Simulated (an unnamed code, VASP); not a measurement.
# Cross-check of YZr15O32 between VASP and the unnamed code, part 2 of 2

One calculation is typed for both programs; each brings its own data sets. How far apart do they land? The cell is taken from a series of runs on this material, whose earlier steps may have relaxed, scaled, displaced or heated it; both programs get it as it stands.

VASP 6.6.1 and the unnamed code.

So far: The starting structure; the unnamed code: single point, PBE0.

## Step 3: VASP: single point, PBE0

Level of this step: PBE0; plane waves and PAW (Zr_sv, Y_sv, O) (VASP).

The same cell, functional and mesh now go to VASP, with its own data sets.

Lines of VASP's logs that name or quote its potential files are left out.

The run reads the wave functions of an earlier VASP run, which isn't shown here.

Contents of INCAR:

```
SYSTEM = YZr15O32
PREC = Accurate
ENCUT = 520
EDIFF = 1E-06
NELM = 100
ISMEAR = 0
SIGMA = 0.01
LREAL = Auto
ALGO = Normal
LHFCALC = .TRUE.
AEXX = 0.25
GGA = PE
LASPH = .TRUE.
NELECT = 384
NBANDS = 225
PRECFOCK = Fast
LORBIT = 11
LWAVE = .FALSE.
LCHARG = .FALSE.
ISIF = 2
```

Contents of POSCAR:

```
YZr15O32
1.0
   -5.2568723191      5.0500747996      5.0705547137
    5.2568723191     -5.0500747996      5.0705547137
    5.2568723191      5.0500747996     -5.0705547137
Zr Y O
15 1 32
Direct
    0.2376109408      0.3885338467      0.8804287245
    0.2414080381      0.8908037930      0.3831076145
    0.7444415223      0.3916418870      0.3824003052
    0.7400000758      0.8881383254      0.8795682083
    0.0078582485      0.1403255166      0.3978263599
    0.0077543226      0.6399137764      0.8983719448
    0.5079896334      0.1404795904      0.8981216283
    0.2585967810      0.1081357248      0.1175954871
    0.2594106740      0.6079559832      0.6175811503
    0.7574599046      0.1075316605      0.6151855866
    0.7592898487      0.6086192970      0.1182352816
    0.4916859590      0.3598205490      0.6006095048
    0.4919757900      0.8595086968      0.0990865182
    0.9903599923      0.3562685447      0.0975913589
    0.9920832159      0.8587103585      0.6008072538
    0.5073506828      0.6378918092      0.3932347897
    0.4844190789      0.3556275904      0.3470403337
    0.4795197490      0.8655961085      0.8454807858
    0.9734301023      0.3635237353      0.8389229662
    0.9825509699      0.8667849971      0.3465736858
    0.2515807316      0.4745954293      0.1315814825
    0.2685698931      0.9895984304      0.6498692403
    0.7695329220      0.4886944949      0.6493679252
    0.7691091110      0.9856345141      0.1465065802
    0.3378974894      0.2363706406      0.9674286492
    0.3267423995      0.7353450460      0.4669653033
    0.8419695608      0.2404168211      0.4681576873
    0.8408674581      0.7385633111      0.9694812663
    0.0184215338      0.1151902933      0.6328409013
    0.0155036834      0.6131257025      0.1312187289
    0.5181673493      0.1132176370      0.1307869352
    0.5210445866      0.6164948699      0.6464764564
    0.0194309024      0.1180736387      0.0339284928
    0.0225448223      0.6209962362      0.5390219399
    0.5182667952      0.1197042945      0.5361018678
    0.5186044479      0.6183471857      0.0367015777
    0.2657672990      0.3812923941      0.6504907290
    0.2684157206      0.8840549904      0.1537067061
    0.7672486419      0.3819409405      0.1509660121
    0.7757073922      0.8896461019      0.6581172430
    0.0867803498      0.3696180319      0.3493518744
    0.0896487047      0.8702529935      0.8515599537
    0.5880705199      0.3715354522      0.8515672453
    0.5964728682      0.8855968776      0.3505911163
    0.2310823601      0.1353757460      0.3660364698
    0.2318199801      0.6328621941      0.8668912761
    0.7303380751      0.1321404445      0.8651803235
    0.7430101365      0.6331757608      0.3652607945
```

Contents of KPOINTS:

```
Automatic mesh
0
Gamma
1 1 1
0 0 0
```

PAW data sets: Zr_sv, Y_sv and O (PBE family, release 64).

Command:

```
export OMP_NUM_THREADS=3
mpirun -np 1 vasp_gam
```

Numbers of over 12 decimals in the logs are rounded to 6 here.

The program printed:

```text
[banner, memory and clock lines left out]
running    1 mpi-ranks, on    1 nodes
[...]
Offloading initialized ...    1 GPUs detected
[...]
LDA part: xc-table for (Slater+PW92), standard interpolation
 found WAVECAR, reading the header
 POSCAR, INCAR and KPOINTS ok, starting setup
[...]
reading WAVECAR
 the WAVECAR file was read successfully
 initial charge from wavefunction
 entering main loop
       N       E                     dE             d eps       ncg     rms          rms(c)
DAV:   1    -0.580981975193E+03   -0.58098E+03   -0.14008E+01   491   0.103E+01    0.105E+01
DAV:   2    -0.581001373621E+03   -0.19398E-01   -0.86423E-01   484   0.281E+00    0.722E+00
DAV:   3    -0.580860707901E+03    0.14067E+00   -0.36719E-01   508   0.169E+00    0.363E+00
DAV:   4    -0.580856934971E+03    0.37729E-02   -0.96719E-02   516   0.683E-01    0.182E+00
[...]
DAV:  13    -0.580850510829E+03   -0.17496E-05   -0.47923E-07   276   0.202E-03    0.994E-03
DAV:  14    -0.580850511870E+03   -0.10405E-05   -0.25662E-07   268   0.132E-03    0.574E-03
DAV:  15    -0.580850512488E+03   -0.61864E-06   -0.14094E-07   260   0.940E-04
   1 F= -.58085051E+03 E0= -.58085051E+03  d E =-.453456E-41
```

Parts of OUTCAR (step 3):

```text
  Total       23.8947325     21.8850641     23.8006352     -0.1351234      1.3898461      0.5294741
  in kB       71.1004013     65.1204961     70.8204083     -0.4020690      4.1355817      1.5754863
  external PRESSURE =      69.0137686 kB  Pullay stress =       0.0000000 kB

 POSITION                                       TOTAL-FORCE (eV/Angst)
 -----------------------------------------------------------------------------------
      5.42168      3.68406     -1.28936        -0.017826     -0.026359      0.008899
      5.42774     -1.34478      3.79837         0.000978     -0.036613      0.010666
      0.15561      3.71281      3.82159        -0.004629     -0.020146      0.002554
      5.40252      3.69378      3.79567        -0.002836     -0.022158     -0.005623
      2.78769      1.34008     -1.26583        -0.004033      0.015752     -0.002930
      8.04581      1.34439     -1.27121        -0.004322      0.021360      0.003069
      2.78936      6.39153     -1.26588        -0.002372      0.018755      0.004094
     -0.17277      1.35371      1.26326         0.003575      0.014273     -0.003805
      5.07880      1.35865      1.26655        -0.002968      0.025370     -0.006881
     -0.18264      6.38892      1.26665         0.009413      0.017622     -0.002434
     -0.17051      1.35799      6.33654        -0.000025      0.012153     -0.000093
      2.46413      3.69905      1.27219         0.002219     -0.014980     -0.001820
      2.45296     -1.35567      6.35035        -0.011761     -0.032098     -0.002225
     -2.82031      3.69505      6.33331         0.016161     -0.020223     -0.016602
[...]
-----------------------------------------------------------------------------------
    total drift:                                0.011614     -0.003634     -0.005777

  FREE ENERGIE OF THE ION-ELECTRON SYSTEM (eV)
  ---------------------------------------------------
  free  energy   TOTEN  =      -580.8505124884 eV

  energy  without entropy=     -580.8505124884  energy(sigma->0) =     -580.85051249

[... 2 further parts left out ...]
[key lines of the parts left out:]
E-fermi :   4.8837
```

The run ends at a pressure of 6.90 GPa, with forces up to 0.062 eV/Å.

## Step 4: Side by side

Known differences besides the potentials themselves: exact exchange at q = 0 is treated differently, which shows on coarse meshes; VASP keeps PBE cores, the unnamed code makes them for the functional; fixed occupations in the unnamed code, narrow Gaussian smearing in VASP; the cutoff is 420 eV in the unnamed code and 520 eV in VASP (PREC = Accurate, projectors in real space); VASP takes a coarser grid for exact exchange (PRECFOCK = Fast). Total energies have different zeros and are not compared.

Both answers:

| quantity | unnamed code | VASP | difference |
| --- | --- | --- | --- |
| gap on the k mesh (eV) | 6.458 | 6.528 | -0.069 |

The largest component of a force difference here is 48 meV/Å. A gap on the mesh is an upper bound, since the band edges may lie between its points. The cell carries a charge of -1 e against a uniform background, so its pressure also hangs on how the neutralising background is counted, and in a defect's cell a gap may be the spacing between its levels.

## Step 5: Outcome

```yaml
r_m_s_force_difference_single_point_pbe0: 16 meV/Å
difference_in_gap_on_the_k_mesh_single_point_pbe0: -0.069 eV
```

**Reading.** The r.m.s. force difference is 16 meV/Å (single point, PBE0), beyond the 12 meV/Å picked in this series as the mark of a large difference. What causes the difference of the single point, PBE0 pair stays open here. Such differences can come from data sets, numerical settings and the points named under the comparisons, not from the functional's error against experiment.

[Lines on the potential files, build, host, timing and source positions are cut from VASP's logs without a mark.]

[Logs are printed without paths, hosts, clocks, repeated set-up lines and the standing remarks that a program may print on its own settings, such as how far it seeks lower states.]

[Hosts, paths, dates, database ids (printed as entryN), source tags and the programs' standing remarks are cut or masked in the printed files.]

[VASP runs that did not converge can be left out without a line of their own.]
